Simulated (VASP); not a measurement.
# CdIn (P-6m2) in VASP: further runs

One crystal, CdIn, is run at these levels: r2SCAN; tasks: single point.

Everything below comes from runs of VASP 6.6.1. Logs are shortened: lines on timing, memory, paths and dates and some standing lists are left out, and cuts for length are marked.

## 1. Starting point

The structure is hexagonal, space group P-6m2 (No. 187). The conventional cell has a = 3.129 Å, b = 3.129 Å, c = 5.799 Å, α = 90.00°, β = 90.00°, γ = 120.00°. Cd (site symmetry -6m2) has 6 Cd at 3.13 Å and 6 In at 3.42 Å as nearest neighbours. In (site symmetry -6m2) is surrounded by 6 In at 3.13 Å and 6 Cd at 3.42 Å.

The cell comes from a database or a generator and needn't be the stable form of this composition.

## 2. Single point, r2SCAN

Input file POSCAR:

```
CdIn
1.0
    3.1290502653      0.0000000000      0.0000000000
   -1.5645251327      2.7098370195      0.0000000000
    0.0000000000      0.0000000000      5.7986821708
Cd In
1 1
Direct
    0.0000000000      0.0000000000      0.5000000000
    0.6666666667      0.3333333333      0.0000000000
```

Input file INCAR.step1:

```
SYSTEM = CdIn
PREC     = Accurate       ! precision mode
ENCUT    = 520            ! plane-wave cutoff, eV
ISMEAR   = 0              ! smearing method
SIGMA    = 0.1            ! smearing width, eV
LREAL    = .FALSE.        ! projectors in reciprocal space
LASPH    = .TRUE.         ! aspherical terms in the spheres
NELM     = 100            ! most SCF steps
NBANDS   = 20             ! bands
GGA      = PE             ! functional
ALGO     = Normal         ! electronic algorithm
EDIFF    = 1E-4           ! SCF threshold, eV
LWAVE    = .TRUE.         ! write WAVECAR
LCHARG   = .FALSE.        ! write CHGCAR
```

Input file INCAR.step2:

```
SYSTEM = CdIn
PREC     = Accurate       ! precision mode
ENCUT    = 520            ! plane-wave cutoff, eV
EDIFF    = 1E-7           ! SCF threshold, eV
ISMEAR   = 0              ! smearing method
SIGMA    = 0.1            ! smearing width, eV
LREAL    = .FALSE.        ! projectors in reciprocal space
LASPH    = .TRUE.         ! aspherical terms in the spheres
NELM     = 100            ! most SCF steps
ALGO     = Normal         ! electronic algorithm
ISIF     = 2              ! what is computed and relaxed
LWAVE    = .FALSE.        ! write WAVECAR
LCHARG   = .FALSE.        ! write CHGCAR
METAGGA  = R2SCAN         ! meta-GGA
LMIXTAU  = .TRUE.       
NBANDS   = 20             ! bands
ISTART   = 1
```

Input file KPOINTS:

```
regular mesh
0
G
  15 15 8
  0 0 0
```

Potentials or basis: VASP PAW PBE potentials, release 64 (Cd, In_d).

Started as:

```bash
$ cat potpaw_PBE.64/Cd/POTCAR potpaw_PBE.64/In_d/POTCAR > POTCAR
$ cp INCAR.step1 INCAR
$ mpirun -np 1 vasp_std > vasp.out
$ cp INCAR.step2 INCAR
$ mpirun -np 1 vasp_std > vasp.out
```

OUTCAR:

```text
SYSTEM = CdIn
   PREC = Accurate
   ENCUT = 520
   EDIFF = 1E-7
   ISMEAR = 0
   LREAL = .FALSE.
   LASPH = .TRUE.
   NELM = 100
   ISIF = 2
   METAGGA = R2SCAN
   ISTART = 1

 ion  position               nearest neighbor table
   1  0.000  0.000  0.500-   2 3.42   2 3.42   2 3.42   2 3.42   2 3.42   2 3.42
   2  0.667  0.333  0.000-   1 3.42   1 3.42   1 3.42   1 3.42   1 3.42   1 3.42

  LATTYP: Found a hexagonal cell.
 ALAT       =     3.1290502653
 C/A-ratio  =     1.8531764207

  Lattice vectors:

 A1 = (   3.1290502653,   0.0000000000,   0.0000000000)
 A2 = (  -1.5645251327,   2.7098370195,   0.0000000000)
 A3 = (   0.0000000000,   0.0000000000,   5.7986821708)

Analysis of symmetry for initial positions (statically):
=====================================================================
 Subroutine PRICEL returns:
 Original cell was already a primitive cell.

 Routine SETGRP: Setting up the symmetry group for a
 hexagonal supercell.

 Subroutine GETGRP returns: Found 12 space group operations
 (whereof 12 operations were pure point group operations)
 out of a pool of 24 trial point group operations.

The static configuration has the point symmetry D_3h.

Analysis of symmetry for dynamics (positions and initial velocities):
=====================================================================
 Subroutine PRICEL returns:
 Original cell was already a primitive cell.

 Routine SETGRP: Setting up the symmetry group for a
 hexagonal supercell.

 Subroutine GETGRP returns: Found 12 space group operations
 (whereof 12 operations were pure point group operations)
 out of a pool of 24 trial point group operations.

The dynamic configuration has the point symmetry D_3h.

 Subroutine INISYM returns: Found 12 space group operations
 (whereof 12 operations are pure point group operations),
 and found     1 'primitive' translations

----------------------------------------------------------------------------------------

                                     Primitive cell

  volume of cell :      49.1683

  direct lattice vectors                    reciprocal lattice vectors
     3.129050265  0.000000000  0.000000000     0.319585790  0.184512942  0.000000000
    -1.564525133  2.709837020  0.000000000     0.000000000  0.369025883  0.000000000
     0.000000000  0.000000000  5.798682171     0.000000000  0.000000000  0.172452976

[... 73 lines left out ...]
 SYSTEM =  CdIn
   PREC   = accura    normal or accurate (medium, high low for compatibility)
   ISTART =      1    job   : 0-new  1-cont  2-samecut
   ICHARG =      0    charge: 1-file 2-atom 10-const
   ISPIN  =      1    spin polarized calculation?
   LNONCOLLINEAR =      F non collinear calculations
   LSORBIT =      F    spin-orbit coupling
   LASPH  =      T    aspherical Exc in radial PAW
   ENCUT  =  520.0 eV  38.22 Ry    6.18 a.u.   5.82  5.82 10.78*2*pi/ulx,y,z
   NELM   =    100;   NELMIN=  2; NELMDL=  0     # of ELM steps
   EDIFF  = 0.1E-06   stopping-criterion for ELM
   LREAL  =      F    real-space projection
   EDIFFG = 0.1E-05   stopping-criterion for IOM
   NSW    =      0    number of steps for IOM
   IBRION =     -1    ionic relax: 0-MD 1-quasi-New 2-CG
   NFREE  =      0    steps in history (QN), initial steepest desc. (CG)
   ISIF   =      2    stress and relaxation
   ISYM   =      2    0-nonsym 1-usesym 2-fastsym
   POTIM  = 0.5000    time-step for ionic-motion
   TEBEG  =    0.0;   TEEND  =   0.0 temperature during run
   PSTRESS=    0.0 pullay stress
   NELECT =      25.0000    total number of electrons
   NUPDOWN=      -1.0000    fix difference up-down
   EMIN   =  10.00;   EMAX   =-10.00  energy-range for DOS
   EFERMI =   0.00;   METHOD = LEGACY
   ISMEAR =     0;   SIGMA  =   0.10  broadening in eV -4-tet -1-fermi 0-gaus
   EFERMI_NEDOS =   21; number of points for ismear=-14 and -15
   IALGO  =     38    algorithm
   IMIX   =      4    mixing-type and parameters
     AMIX     =   0.40;   BMIX     =  1.00
     AMIX_MAG =   1.60;   BMIX_MAG =  1.00
  volume/ion in A,a.u.               =      24.58       165.90
  Fermi-wavevector in a.u.,A,eV,Ry     =   1.306652  2.469214 23.229752  1.707339
  Thomas-Fermi vector in A             =   2.437439
   LORBIT       =      0    0 simple, 1 ext, 2 COOP (PROOUT), +10 PAW based schemes
   METAGGA = R2SCAN    functional components
   LHFCALC =     F    Hartree Fock is set to
   AEXX    =    0.0000 exact exchange contribution
   IVDW    =     0    specifies the selected vdW correction
   LEPSILON=     F    determine dielectric tensor
   LRPA    =     F    only Hartree local field effects (RPA)
 non-spin polarized calculation
 Gauss-broadening in eV      SIGMA  =   0.10
  energy-cutoff  :      520.00
  volume of cell :       49.17
 maximum number of plane-waves:      1340
 NGX is ok and might be reduce to    24
   NGX = 11   NGY = 11   NGZ = 21

 number of electron      24.9999999 magnetization

 Free energy of the ion-electron system (eV)
  ---------------------------------------------------
  ext. energy  EPLUGINS =         0.00000000
  ---------------------------------------------------
  free energy    TOTEN  =       -42.56465918 eV

  energy without entropy =      -42.56234015  energy(sigma->0) =      -42.56349967

 E-fermi :   5.2133     XC(G=0): -11.2255

 val. band max:        5.2033834793   @ k =   0.4000   0.2000   0.5000
 cond. band min:       5.2316614615   @ k =   0.2667   0.2667   0.1250
 fundamental gap:      0.0282779822
 Fermi energy:         5.2133329013

 k-point     1 :       0.0000    0.0000    0.0000
  band No.  band energies     occupation
      1     -10.3067      2.00000
      2     -10.1593      2.00000
      3     -10.1593      2.00000
      4      -9.8636      2.00000
      5      -9.8636      2.00000
      6      -4.7035      2.00000
[... 541 lines left out ...]
     19      13.6472      0.00000
     20      20.8849      0.00000

 [... further k-points ...]
[... 5 lines left out ...]
  --------------------------------------------------------------------------------------
  -------------------------------------------------------------------------------------
  Total        0.0374131      0.0374131      0.0289579     -0.0000000     -0.0000000      0.0000000
  in kB        1.2191290      1.2191290      0.9436096     -0.0000000     -0.0000000      0.0000000
  external PRESSURE =       1.1272892 kB  Pullay stress =       0.0000000 kB

 VOLUME and BASIS-vectors are now :
 -----------------------------------------------------------------------------
  energy-cutoff  :      520.00
  volume of cell :       49.17
      direct lattice vectors                 reciprocal lattice vectors
     3.129050265  0.000000000  0.000000000     0.319585790  0.184512942  0.000000000
    -1.564525133  2.709837020  0.000000000     0.000000000  0.369025883  0.000000000
     0.000000000  0.000000000  5.798682171     0.000000000  0.000000000  0.172452976

 POSITION                                       TOTAL-FORCE (eV/Angst)
 -----------------------------------------------------------------------------------
      0.00000      0.00000      2.89934         0.000000      0.000000      0.000000
      1.56453      0.90328      0.00000         0.000000      0.000000      0.000000
 -----------------------------------------------------------------------------------
    total drift:                               -0.000000      0.000000      0.000000

  FREE ENERGIE OF THE ION-ELECTRON SYSTEM (eV)
  ---------------------------------------------------
  free  energy   TOTEN  =       -42.5646591837 eV

  energy  without entropy=      -42.5623401464  energy(sigma->0) =      -42.56349967
```

OSZICAR.step1:

```text
N       E                     dE             d eps       ncg     rms          rms(c)
DAV:   1     0.205391650217E+03    0.20539E+03   -0.12496E+04  5420   0.154E+03
DAV:   2     0.791221621313E+01   -0.19748E+03   -0.19086E+03  5456   0.382E+02
DAV:   3    -0.315959438958E+01   -0.11072E+02   -0.10998E+02  6392   0.982E+01
DAV:   4    -0.337797676294E+01   -0.21838E+00   -0.21828E+00  6284   0.130E+01
DAV:   5    -0.338648377261E+01   -0.85070E-02   -0.85066E-02  7412   0.250E+00    0.357E+00
DAV:   6    -0.322201601705E+01    0.16447E+00   -0.44799E-01  5928   0.627E+00    0.274E+00
DAV:   7    -0.321093259980E+01    0.11083E-01   -0.42884E-02  6400   0.183E+00    0.139E+00
DAV:   8    -0.321016582493E+01    0.76677E-03   -0.61938E-03  6896   0.922E-01    0.151E-01
DAV:   9    -0.321018773913E+01   -0.21914E-04   -0.34079E-04  6052   0.175E-01
   1 F= -.32101877E+01 E0= -.32089624E+01  d E =-.245072E-02
```

Wall time 4.2 min (1 thread of Intel Xeon Platinum 8375C at 2.90GHz (Ice Lake), shared host); peak memory 0.27 GiB.

Results:

* Free energy: -42.5647 eV
* Pressure: 0.1 GPa
* Band gap on the k mesh: none (metal or under the smearing width)

Caveat: the PAW data sets were made with another functional, which shifts forces and pressure a little.

## 3. Single point, r2SCAN (uniaxial strain along c, a, b and atoms relaxed: -1.5 %)

Input file POSCAR:

```
CdIn
1.0
    3.1407842038      0.0000000000      0.0000000000
   -1.5703921019      2.7199989083      0.0000000000
    0.0000000000      0.0000000000      5.7117019382
Cd In
1 1
Direct
    0.0000000000      0.0000000000      0.5000000000
    0.6666666667      0.3333333333      0.0000000000
```

Input file INCAR.step1:

```
SYSTEM = CdIn
PREC     = Accurate       ! precision mode
ENCUT    = 520            ! plane-wave cutoff, eV
ISMEAR   = 0              ! smearing method
SIGMA    = 0.1            ! smearing width, eV
LREAL    = .False.        ! projectors in reciprocal space
LASPH    = .True.         ! aspherical terms in the spheres
NELM     = 100            ! most SCF steps
NBANDS   = 20             ! bands
GGA      = PE             ! functional
ALGO     = Normal         ! electronic algorithm
EDIFF    = 1E-4           ! SCF threshold, eV
LWAVE    = .True.         ! write WAVECAR
LCHARG   = .False.        ! write CHGCAR
```

Input file INCAR.step2:

```
SYSTEM = CdIn
PREC     = Accurate       ! precision mode
ENCUT    = 520            ! plane-wave cutoff, eV
EDIFF    = 1E-7           ! SCF threshold, eV
ISMEAR   = 0              ! smearing method
SIGMA    = 0.1            ! smearing width, eV
LREAL    = .False.        ! projectors in reciprocal space
LASPH    = .True.         ! aspherical terms in the spheres
NELM     = 100            ! most SCF steps
ALGO     = Normal         ! electronic algorithm
ISIF     = 2              ! what is computed and relaxed
LWAVE    = .False.        ! write WAVECAR
LCHARG   = .False.        ! write CHGCAR
METAGGA  = R2SCAN         ! meta-GGA
LMIXTAU  = .True.       
NBANDS   = 20             ! bands
ISTART   = 1
```

Input file KPOINTS:

```
regular mesh
0
Gamma
  15 15 8
  0 0 0
```

Potentials or basis: VASP PAW PBE potentials, release 64 (Cd, In_d).

Started as:

```bash
$ cat potpaw_PBE.64/Cd/POTCAR potpaw_PBE.64/In_d/POTCAR > POTCAR
$ cp INCAR.step1 INCAR
$ mpirun -np 1 vasp_std > vasp.out
$ cp INCAR.step2 INCAR
$ mpirun -np 1 vasp_std > vasp.out
```

It took 5 min on 1 thread of Intel Xeon Platinum 8375C at 2.90GHz (Ice Lake), shared host; peak memory 0.27 GiB.

Results (log left out):

```
Free energy            : -42.5625 eV
Pressure               : 0.4 GPa
Band gap on the k mesh : none (metal or under the smearing width)
```

Stress tensor (GPa, compression positive):
```
0.15 0.00 0.00
0.00 0.15 0.00
0.00 0.00 0.78
```

Levels at points of the mesh, in eV from the Fermi level:
```
           k point  band 9  band 10  band 11  band 12  band 13  band 14  band 15  band 16  band 17  band 18
(0.00, 0.00, 0.00)   -9.44    -9.00    -9.00    -4.17    -3.47    10.03    11.77    11.77    12.99    13.68
(0.00, 0.00, 0.50)   -9.06    -9.00    -9.00    -7.35     2.74     3.02    12.11    12.11    13.00    14.07
```

Caveat: the PAW data sets were made with another functional, which shifts forces and pressure a little.

## 4. Single point, r2SCAN (uniaxial strain along c, a, b and atoms relaxed: -1.5 %)

POSCAR is that of step 3.

Input file INCAR.step1:

```
PREC = Accurate
ENCUT = 520
ISMEAR = 0
SIGMA = 0.1
LREAL = False
LASPH = True
NELM = 100
NBANDS = 20
GGA = PE
ALGO = Normal
EDIFF = 1E-4
LWAVE = True
LCHARG = False
```

Input file INCAR.step2:

```
PREC = Accurate
ENCUT = 520
EDIFF = 1E-6
ISMEAR = 0
SIGMA = 0.1
LREAL = False
LASPH = True
NELM = 100
ALGO = Normal
ISIF = 2
LWAVE = False
LCHARG = False
METAGGA = R2SCAN
LMIXTAU = True
NBANDS = 20
ISTART = 1
```

Input file KPOINTS:

```
regular mesh
0
Gamma
  15 15 8
```

Started as:

```bash
$ cat potpaw_PBE.64/Cd/POTCAR potpaw_PBE.64/In_d/POTCAR > POTCAR
$ cp INCAR.step1 INCAR
$ mpirun -np 1 vasp_std > vasp.out
$ cp INCAR.step2 INCAR
$ mpirun -np 1 vasp_std > vasp.out
```

Run time: 3.9 min. Hardware: 1 thread of Intel Xeon Platinum 8375C at 2.90GHz (Ice Lake), shared host; peak memory 0.27 GiB.

It converged, with:

| Quantity | Value |
| --- | --- |
| Free energy | -42.5625 eV |
| Pressure | 0.4 GPa |
| Band gap on the k mesh | none (metal or under the smearing width) |

Stress tensor (GPa, compression positive):
```
0.15 0.00 0.00
0.00 0.15 0.00
0.00 0.00 0.78
```

Levels at points of the mesh, in eV from the Fermi level:
| k point | band 11 | band 12 | band 13 | band 14 | band 15 | band 16 |
| --- | --- | --- | --- | --- | --- | --- |
| (0.00, 0.00, 0.00) | -9.00 | -4.17 | -3.47 | 10.03 | 11.77 | 11.77 |
| (0.00, 0.00, 0.50) | -9.00 | -7.35 | 2.74 | 3.02 | 12.11 | 12.11 |

Caveat: the PAW data sets were made with another functional, which shifts forces and pressure a little.

## 5. Single point, r2SCAN (the same crystal in its conventional cell)

Input file POSCAR:

```
CdIn
1.0
    3.1290502653      0.0000000000      0.0000000000
   -1.5645251327      2.7098370195      0.0000000000
    0.0000000000      0.0000000000      5.7986821708
Cd In
1 1
Direct
    0.0000000000      0.0000000000      0.5000000000
    0.6666666667      0.3333333333      0.0000000000
```

Input file INCAR.step1:

```
PREC = Accurate
ENCUT = 520
ISMEAR = 0
SIGMA = 0.1
LREAL = F
LASPH = T
NELM = 100
NBANDS = 20
GGA = PE
ALGO = Normal
EDIFF = 1E-4
LWAVE = T
LCHARG = F
```

Input file INCAR.step2:

```
PREC = Accurate
ENCUT = 520
EDIFF = 1E-7
ISMEAR = 0
SIGMA = 0.1
LREAL = F
LASPH = T
NELM = 100
ALGO = Normal
ISIF = 2
LWAVE = F
LCHARG = F
METAGGA = R2SCAN
LMIXTAU = T
NBANDS = 20
ISTART = 1
```

KPOINTS is that of step 4.

Started as:

```bash
$ cat potpaw_PBE.64/Cd/POTCAR potpaw_PBE.64/In_d/POTCAR > POTCAR
$ cp INCAR.step1 INCAR
$ mpirun -np 1 vasp_std > vasp.out
$ cp INCAR.step2 INCAR
$ mpirun -np 1 vasp_std > vasp.out
```

Wall time 4.1 min (1 thread of Intel Xeon Platinum 8375C at 2.90GHz (Ice Lake), shared host); peak memory 0.27 GiB.

The run converged. Its results:

| Item | Value |
| --- | --- |
| Free energy | -42.5647 eV |
| Pressure | 0.1 GPa |
| Band gap on the k mesh | none (metal or under the smearing width) |

Levels at points of the mesh, in eV from the Fermi level:
```csv
k point,band 9,band 10,band 11,band 12,band 13,band 14,band 15,band 16,band 17,band 18
"(0.00, 0.00, 0.00)",-9.43,-8.98,-8.98,-4.36,-3.48,9.49,11.99,11.99,13.04,13.32
"(0.00, 0.00, 0.50)",-9.06,-8.98,-8.98,-7.32,2.43,2.74,12.29,12.29,13.11,14.22
```

Caveat: the PAW data sets were made with another functional, which shifts forces and pressure a little.

## 6. Summary

```tsv
cell	gap on the mesh (eV)	pressure (GPa)
as given	none	0.1
uniaxial strain along c, a, b and atoms relaxed: -1.5 %	none	0.4
the same crystal in its conventional cell	none	0.1
```

Alike in all rows: task single point; level r2SCAN; potentials or basis VASP PAW PBE potentials, release 64 (Cd, In_d); no spin polarisation; k mesh 15 × 15 × 8; cutoff (eV) 520; smearing gaussian 0.1 eV.

Caveats: the PAW data sets were made with another functional, which shifts forces and pressure a little.

Absolute energies hang on the potentials; compare differences alone.
